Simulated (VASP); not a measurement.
# ScF3 (P1) in VASP: single point with r2SCAN

Aim: the single point of ScF3 with r2SCAN.

Program: VASP 6.6.1. These are calculated values, not measurements. Logs are shortened: lines on timing, memory, paths and dates and some standing lists are left out, and cuts for length are marked.

## Step 1: The cell of the first run

The typed cell holds 48 atoms: a = 9.012 Å, b = 9.012 Å, c = 11.400 Å, α = 71.57°, β = 71.57°, γ = 66.42°.

## Step 2: Single point, r2SCAN

File POSCAR:

```
ScF3
1.0
   -2.8498963630      4.9361653469      6.9808779127
    5.6997927260      0.0000000499      6.9808779480
    5.6997927260      9.8723305941     -0.0000000706
Sc F
12 36
Direct
    0.0003291407      0.0011867085      0.0000073006
    0.0003615673      0.3344754163      0.1667050567
    0.0003675287      0.6678351959      0.3333448045
    0.5003637434      0.1677191074      0.0833948863
    0.5003481165      0.5010809858      0.2500353126
    0.5003590706      0.8343794759      0.4167354150
    0.0003486416      0.0011646399      0.5000329426
    0.0003620109      0.3345041626      0.6666694764
    0.0003311363      0.6678164890      0.8333873726
    0.5003490708      0.1677366046      0.5833835687
    0.5003287130      0.5010662285      0.7500590377
    0.5003529439      0.8343882831      0.9167139795
    0.0004059732      0.1679728875      0.0831833050
    0.0003765730      0.5012383519      0.2499368197
    0.0004540208      0.8342790086      0.4168622603
    0.5005627955      0.3342708887      0.1667431573
    0.5001728049      0.6678638003      0.3333439410
    0.5001857999      1.0010561190      0.0001389784
    0.5007103604      0.0009559038      0.2500188826
    0.4999128692      0.3346068111      0.4168043953
    0.5006448837      0.6675465253      0.0832755676
    1.0005073075      0.1676481438      0.3332790427
    1.0003295660      0.5011311505      0.0000444141
    0.9999680060      0.8348881109      0.1668699487
    0.2503742082      0.2510994322      0.1251731140
    0.2503598137      0.5846844008      0.2912928978
    0.2503558270      0.9179202415      0.4583892062
    0.7503467518      0.0845473743      0.0414765535
    0.7503569666      0.4176823026      0.2086084743
    0.7503675106      0.7507438298      0.3752891173
    0.0002416838      0.1679886492      0.5832506977
    0.0003742343      0.5011949289      0.7499808836
    0.0003898220      0.8343195033      0.9168539868
    0.5004426535      0.3343100007      0.6667650675
    0.5003105229      0.6677716266      0.8333543284
    0.5004819597      1.0010111697      0.5000465518
    0.5006012655      0.0009954320      0.7500188964
    0.5002968888      0.3344372779      0.9167386119
    0.5001410181      0.6677294021      0.5833966065
    1.0003217789      0.1677516759      0.8332931342
    1.0008668460      0.5009762769      0.4999165744
    1.0002020978      0.8347208684      0.6668218184
    0.2503655623      0.2508610275      0.6252586827
    0.2503236531      0.5844230857      0.7917020856
    0.2503421662      0.9176762788      0.9583931695
    0.7503484347      0.0846415424      0.5414714938
    0.7503499716      0.4179929903      0.7082657538
    0.7503495291      0.7510767703      0.8750806491
```

File INCAR.step1:

```
  PREC = Accurate
  ENCUT = 520
  ISMEAR = -1
  SIGMA = 0.01
  LREAL = Auto
  LASPH = True
  NELM = 100
  NBANDS = 222
  GGA = PE
  ALGO = Normal
  EDIFF = 1E-4
  LWAVE = True
  LCHARG = False
```

File INCAR.step2:

```
  PREC = Accurate
  ENCUT = 520
  EDIFF = 1E-7
  ISMEAR = -1
  SIGMA = 0.01
  LREAL = Auto
  LASPH = True
  NELM = 100
  ALGO = Normal
  ISIF = 2
  LWAVE = False
  LCHARG = True
  METAGGA = R2SCAN
  LMIXTAU = True
  LELF = True
  LVHAR = True
  NBANDS = 222
  ISTART = 1
```

File KPOINTS:

```
Automatic mesh
0
Gamma
  1 1 1
```

Potentials or basis: VASP PAW PBE potentials, release 64 (Sc_sv, F).

Command:

```console
$ cat potpaw_PBE.64/Sc_sv/POTCAR potpaw_PBE.64/F/POTCAR > POTCAR
$ cp INCAR.step1 INCAR
$ mpirun -np 1 vasp_gam > vasp.out
$ cp INCAR.step2 INCAR
$ mpirun -np 1 vasp_gam > vasp.out
```

OUTCAR:

```text
PREC = Accurate
   ENCUT = 520
   EDIFF = 1E-7
   ISMEAR = -1
   LREAL = Auto
   LASPH = True
   NELM = 100
   ISIF = 2
   METAGGA = R2SCAN
   ISTART = 1

 ion  position               nearest neighbor table
   1  0.000  0.001  0.000-  28 2.02  33 2.02  40 2.02  13 2.02  24 2.02  45 2.02
   2  0.000  0.334  0.167-  22 2.02  23 2.02  13 2.02  14 2.02  29 2.02  25 2.02
   3  0.000  0.668  0.333-  26 2.02  14 2.02  30 2.02  41 2.02  24 2.02  15 2.02
   4  0.500  0.168  0.083-  28 2.02  25 2.02  16 2.02  19 2.02  18 2.02  38 2.02
   5  0.500  0.501  0.250-  26 2.02  21 2.02  16 2.02  17 2.02  20 2.02  29 2.02
   6  0.500  0.834  0.417-  39 2.02  17 2.02  27 2.02  36 2.02  19 2.02  30 2.02
   7  0.000  0.001  0.500-  31 2.02  22 2.02  46 2.02  15 2.02  27 2.02  42 2.02
   8  0.000  0.335  0.667-  41 2.02  31 2.02  40 2.02  43 2.02  32 2.02  47 2.02
   9  0.000  0.668  0.833-  48 2.02  44 2.02  33 2.02  23 2.02  32 2.02  42 2.02
  10  0.500  0.168  0.583-  43 2.02  36 2.02  46 2.02  34 2.02  37 2.02  20 2.02
  11  0.500  0.501  0.750-  35 2.02  34 2.02  38 2.02  39 2.02  44 2.02  47 2.02
  12  0.500  0.834  0.917-  21 2.02  48 2.02  35 2.02  37 2.02  18 2.02  45 2.02
  13  0.000  0.168  0.083-   1 2.02   2 2.02
  14  0.000  0.501  0.250-   3 2.02   2 2.02
  15  0.000  0.834  0.417-   7 2.02   3 2.02
  16  0.501  0.334  0.167-   5 2.02   4 2.02
  17  0.500  0.668  0.333-   6 2.02   5 2.02
  18  0.500  0.001  0.000-   4 2.02  12 2.02
[... 28 lines left out ...]
  47  0.750  0.418  0.708-   8 2.02  11 2.02
  48  0.750  0.751  0.875-   9 2.02  12 2.02

  LATTYP: Found a base centered monoclinic cell.
 ALAT       =    15.0803933907
 B/A-ratio  =     0.6546467548
 C/A-ratio  =     0.7559209602
 COS(beta)  =    -0.3779604801

  Lattice vectors:

 A1 = (   2.8498963630,  -4.9361653469,  -6.9808779127)
 A2 = (  -5.6997927260,  -0.0000000499,  -6.9808779480)
 A3 = (   5.6997927260,   9.8723305941,  -0.0000000706)

Analysis of symmetry for initial positions (statically):
=====================================================================
 Subroutine PRICEL returns:
 Original cell was already a primitive cell.

 Routine SETGRP: Setting up the symmetry group for a
 base centered monoclinic supercell.

 Subroutine GETGRP returns: Found  1 space group operations
 (whereof  1 operations were pure point group operations)
 out of a pool of  4 trial point group operations.

The static configuration has the point symmetry C_1 .

Analysis of symmetry for dynamics (positions and initial velocities):
=====================================================================
 Subroutine PRICEL returns:
 Original cell was already a primitive cell.

 Routine SETGRP: Setting up the symmetry group for a
 base centered monoclinic supercell.

 Subroutine GETGRP returns: Found  1 space group operations
 (whereof  1 operations were pure point group operations)
 out of a pool of  4 trial point group operations.

The dynamic configuration has the point symmetry C_1 .

 Subroutine INISYM returns: Found  1 space group operations
 (whereof  1 operations are pure point group operations),
 and found     1 'primitive' translations

----------------------------------------------------------------------------------------

                                     Primitive cell

  volume of cell :     785.6313

  direct lattice vectors                    reciprocal lattice vectors
    -2.849896363  4.936165347  6.980877913    -0.087722488  0.050646603  0.071624229
     5.699792726  0.000000050  6.980877948     0.087722488 -0.050646602  0.071624229
     5.699792726  9.872330594 -0.000000071     0.043861244  0.075969903 -0.035812115

  length of vectors
     9.012230248  9.012230248 11.399585452     0.124057823  0.124057823  0.094750950

  position of ions in fractional coordinates (direct lattice)
     0.000329141  0.001186709  0.000007301
     0.000361567  0.334475416  0.166705057
     0.000367529  0.667835196  0.333344805
     0.500363743  0.167719107  0.083394886
     0.500348116  0.501080986  0.250035313
     0.500359071  0.834379476  0.416735415
[... 40 lines left out ...]
     0.750349972  0.417992990  0.708265754
     0.750349529  0.751076770  0.875080649

  ion indices of the primitive-cell ions
   primitive index   ion index
                 1           1
                 2           2
                 3           3
                 4           4
                 5           5
                 6           6
[... 40 lines left out ...]
                47          47
                48          48

----------------------------------------------------------------------------------------

 KPOINTS: Automatic mesh

Automatic generation of k-mesh.
 Grid dimensions read from file:
 generate k-points for:    1    1    1

 Generating k-lattice:

  Cartesian coordinates                     Fractional coordinates (reciprocal lattice)
    -0.087722488  0.050646603  0.071624229     1.000000000  0.000000000  0.000000000
     0.087722488 -0.050646602  0.071624229    -0.000000000  1.000000000 -0.000000000
     0.043861244  0.075969903 -0.035812115    -0.000000000  0.000000000  1.000000000

  Length of vectors
     0.124057823  0.124057823  0.094750950

  Shift w.r.t. Gamma in fractional coordinates (k-lattice)
     0.000000000  0.000000000  0.000000000

 Subroutine IBZKPT returns following result:
 ===========================================

 Found      1 irreducible k-points:

 Following reciprocal coordinates:
            Coordinates               Weight
  0.000000  0.000000  0.000000      1.000000
   k-points           NKPTS =      1   k-points in BZ     NKDIM =      1   number of bands    NBANDS=    222
   number of dos      NEDOS =    301   number of ions     NIONS =     48
   total plane-waves  NPLWV = 441000
   dimension x,y,z NGX =    70 NGY =   70 NGZ =   90
   dimension x,y,z NGXF=   140 NGYF=  140 NGZF=  180
   ions per type =              12  36
   NGX,Y,Z   is equivalent  to a cutoff of  12.91, 12.91, 13.13 a.u.
   NGXF,Y,Z  is equivalent  to a cutoff of  25.83, 25.83, 26.25 a.u.
 SYSTEM =  unknown system
   PREC   = accura    normal or accurate (medium, high low for compatibility)
   ISTART =      1    job   : 0-new  1-cont  2-samecut
   ICHARG =      0    charge: 1-file 2-atom 10-const
   ISPIN  =      1    spin polarized calculation?
   LNONCOLLINEAR =      F non collinear calculations
   LSORBIT =      F    spin-orbit coupling
   LASPH  =      T    aspherical Exc in radial PAW
   ENCUT  =  520.0 eV  38.22 Ry    6.18 a.u.  16.76 16.76 21.20*2*pi/ulx,y,z
   NELM   =    100;   NELMIN=  2; NELMDL=  0     # of ELM steps
   EDIFF  = 0.1E-06   stopping-criterion for ELM
   LREAL  =      T    real-space projection
   EDIFFG = 0.1E-05   stopping-criterion for IOM
   NSW    =      0    number of steps for IOM
   IBRION =     -1    ionic relax: 0-MD 1-quasi-New 2-CG
   NFREE  =      0    steps in history (QN), initial steepest desc. (CG)
   ISIF   =      2    stress and relaxation
   ISYM   =      2    0-nonsym 1-usesym 2-fastsym
   POTIM  = 0.5000    time-step for ionic-motion
   TEBEG  =    0.0;   TEEND  =   0.0 temperature during run
   PSTRESS=    0.0 pullay stress
   NELECT =     384.0000    total number of electrons
   NUPDOWN=      -1.0000    fix difference up-down
   EMIN   =  10.00;   EMAX   =-10.00  energy-range for DOS
   EFERMI =   0.00;   METHOD = LEGACY
   ISMEAR =    -1;   SIGMA  =   0.01  broadening in eV -4-tet -1-fermi 0-gaus
   EFERMI_NEDOS =   21; number of points for ismear=-14 and -15
   IALGO  =     38    algorithm
   IMIX   =      4    mixing-type and parameters
     AMIX     =   0.40;   BMIX     =  1.00
     AMIX_MAG =   1.60;   BMIX_MAG =  1.00
  volume/ion in A,a.u.               =      16.37       110.45
  Fermi-wavevector in a.u.,A,eV,Ry     =   1.289572  2.436938 22.626438  1.662996
  Thomas-Fermi vector in A             =   2.421457
   LORBIT       =      0    0 simple, 1 ext, 2 COOP (PROOUT), +10 PAW based schemes
   METAGGA = R2SCAN    functional components
   LHFCALC =     F    Hartree Fock is set to
   AEXX    =    0.0000 exact exchange contribution
   IVDW    =     0    specifies the selected vdW correction
   LEPSILON=     F    determine dielectric tensor
   LRPA    =     F    only Hartree local field effects (RPA)
 non-spin polarized calculation
  energy-cutoff  :      520.00
  volume of cell :      785.63
 maximum number of plane-waves:     10570
 NGX is ok and might be reduce to    70
   NGX = 33   NGY = 33   NGZ = 43

 number of electron     384.0000085 magnetization

 Free energy of the ion-electron system (eV)
  ---------------------------------------------------
  ext. energy  EPLUGINS =         0.00000000
  ---------------------------------------------------
  free energy    TOTEN  =      -451.44178532 eV

  energy without entropy =     -451.44178532  energy(sigma->0) =     -451.44178532

 E-fermi :  -3.9478     XC(G=0):  -8.5914

 val. band max:       -4.2535009052   @ k =   0.0000   0.0000   0.0000
 cond. band min:       2.8752737027   @ k =   0.0000   0.0000   0.0000
 fundamental gap:      7.1287746079
 Fermi energy:        -3.9477826684

 k-point     1 :       0.0000    0.0000    0.0000
  band No.  band energies     occupation
      1     -51.7773      2.00000
      2     -51.7725      2.00000
      3     -51.7722      2.00000
      4     -51.7721      2.00000
      5     -51.7701      2.00000
      6     -51.7701      2.00000
[... 196 lines left out ...]
    203       3.6791      0.00000
    204       3.6791      0.00000
 [bands above 204 left out]

------------------------ aborting loop because EDIFF is reached ----------------------------------------

  FORCE on cell =-STRESS in cart. coord.  units (eV):
  Direction    XX          YY          ZZ          XY          YZ          ZX
  --------------------------------------------------------------------------------------
  -------------------------------------------------------------------------------------
  Total        4.0862591      4.3160373      4.4682767     -0.0392498     -0.0683288      0.1112233
  in kB        8.3333129      8.8019111      9.1123805     -0.0800441     -0.1393463      0.2268232
  external PRESSURE =       8.7492015 kB  Pullay stress =       0.0000000 kB

 VOLUME and BASIS-vectors are now :
 -----------------------------------------------------------------------------
  energy-cutoff  :      520.00
  volume of cell :      785.63
      direct lattice vectors                 reciprocal lattice vectors
    -2.849896363  4.936165347  6.980877913    -0.087722488  0.050646603  0.071624229
     5.699792726  0.000000050  6.980877948     0.087722488 -0.050646602  0.071624229
     5.699792726  9.872330594 -0.000000071     0.043861244  0.075969903 -0.035812115

 POSITION                                       TOTAL-FORCE (eV/Angst)
 -----------------------------------------------------------------------------------
      0.00587      0.00170      0.01058         0.002173      0.000120      0.000479
      2.85559      1.64755      2.33746        -0.000855      0.000322      0.000033
      5.70547      3.29270      4.66464         0.000536     -0.000294     -0.000361
      0.00531      3.29318      4.66380         0.001326      0.001350     -0.000845
      2.85527      4.93823      6.99085         0.001832     -0.001550     -0.000760
      5.70512      6.58400      9.31765        -0.000466     -0.001720     -0.000296
[... 40 lines left out ...]
      4.28102     10.69609      8.15606        -0.000278     -0.002246      0.000921
      7.13034     12.34293     10.48127         0.000520      0.000262     -0.001532
 -----------------------------------------------------------------------------------
    total drift:                                0.026576      0.003922     -0.032643

  FREE ENERGIE OF THE ION-ELECTRON SYSTEM (eV)
  ---------------------------------------------------
  free  energy   TOTEN  =      -451.4417853215 eV

  energy  without entropy=     -451.4417853215  energy(sigma->0) =     -451.44178532
```

It took 41 min on 1 thread of AMD EPYC 7R43 (Zen 3), shared host; peak memory 0.94 GiB.

What came out:

- Free energy: -451.4418 eV
- Pressure: 0.9 GPa
- Largest force: 0.006 eV/Å
- Band gap on the k mesh: 7.13 eV

Forces on the atoms (eV/Å):
```
Sc   0.002  0.000  0.000
Sc  -0.001  0.000  0.000
Sc   0.001  0.000  0.000
Sc   0.001  0.001 -0.001
Sc   0.002 -0.002 -0.001
Sc   0.000 -0.002  0.000
Sc   0.002  0.000  0.000
Sc  -0.001  0.001  0.000
Sc   0.001  0.000  0.000
Sc   0.001  0.002 -0.001
Sc   0.002 -0.002  0.000
Sc  -0.001 -0.002  0.000
F   -0.003 -0.001  0.002
F    0.002  0.002  0.000
F    0.003  0.000  0.000
F    0.000  0.001  0.001
F   -0.002  0.000  0.000
F   -0.002 -0.002  0.000
F    0.003  0.003  0.000
F    0.002  0.001  0.000
F   -0.001 -0.001  0.003
F   -0.003  0.000 -0.001
F    0.000 -0.001 -0.003
F   -0.002  0.001  0.000
F    0.002 -0.001  0.001
F   -0.002  0.000 -0.002
F    0.000  0.001 -0.001
F    0.000  0.000  0.002
F   -0.001  0.000  0.000
F    0.001 -0.001 -0.001
F   -0.003 -0.002  0.003
F    0.002  0.001  0.000
F    0.002  0.000  0.000
F    0.000  0.001  0.001
F   -0.002  0.000  0.000
F    0.000 -0.002 -0.003
F    0.002  0.002  0.000
F    0.002  0.002  0.000
F   -0.003 -0.001  0.005
F   -0.002  0.000 -0.001
F    0.000 -0.001 -0.003
F   -0.002  0.002  0.000
F    0.002  0.000 -0.001
F   -0.002  0.001 -0.002
F    0.001  0.002  0.000
F   -0.001  0.000  0.002
F    0.000 -0.002  0.001
F    0.001  0.000 -0.002
```

Caveat: the k points lie up to 0.78 Å⁻¹ apart; the PAW data sets were made with another functional, which shifts forces and pressure a little; an odd mesh through Γ misses points on the zone boundary, where band edges can lie.
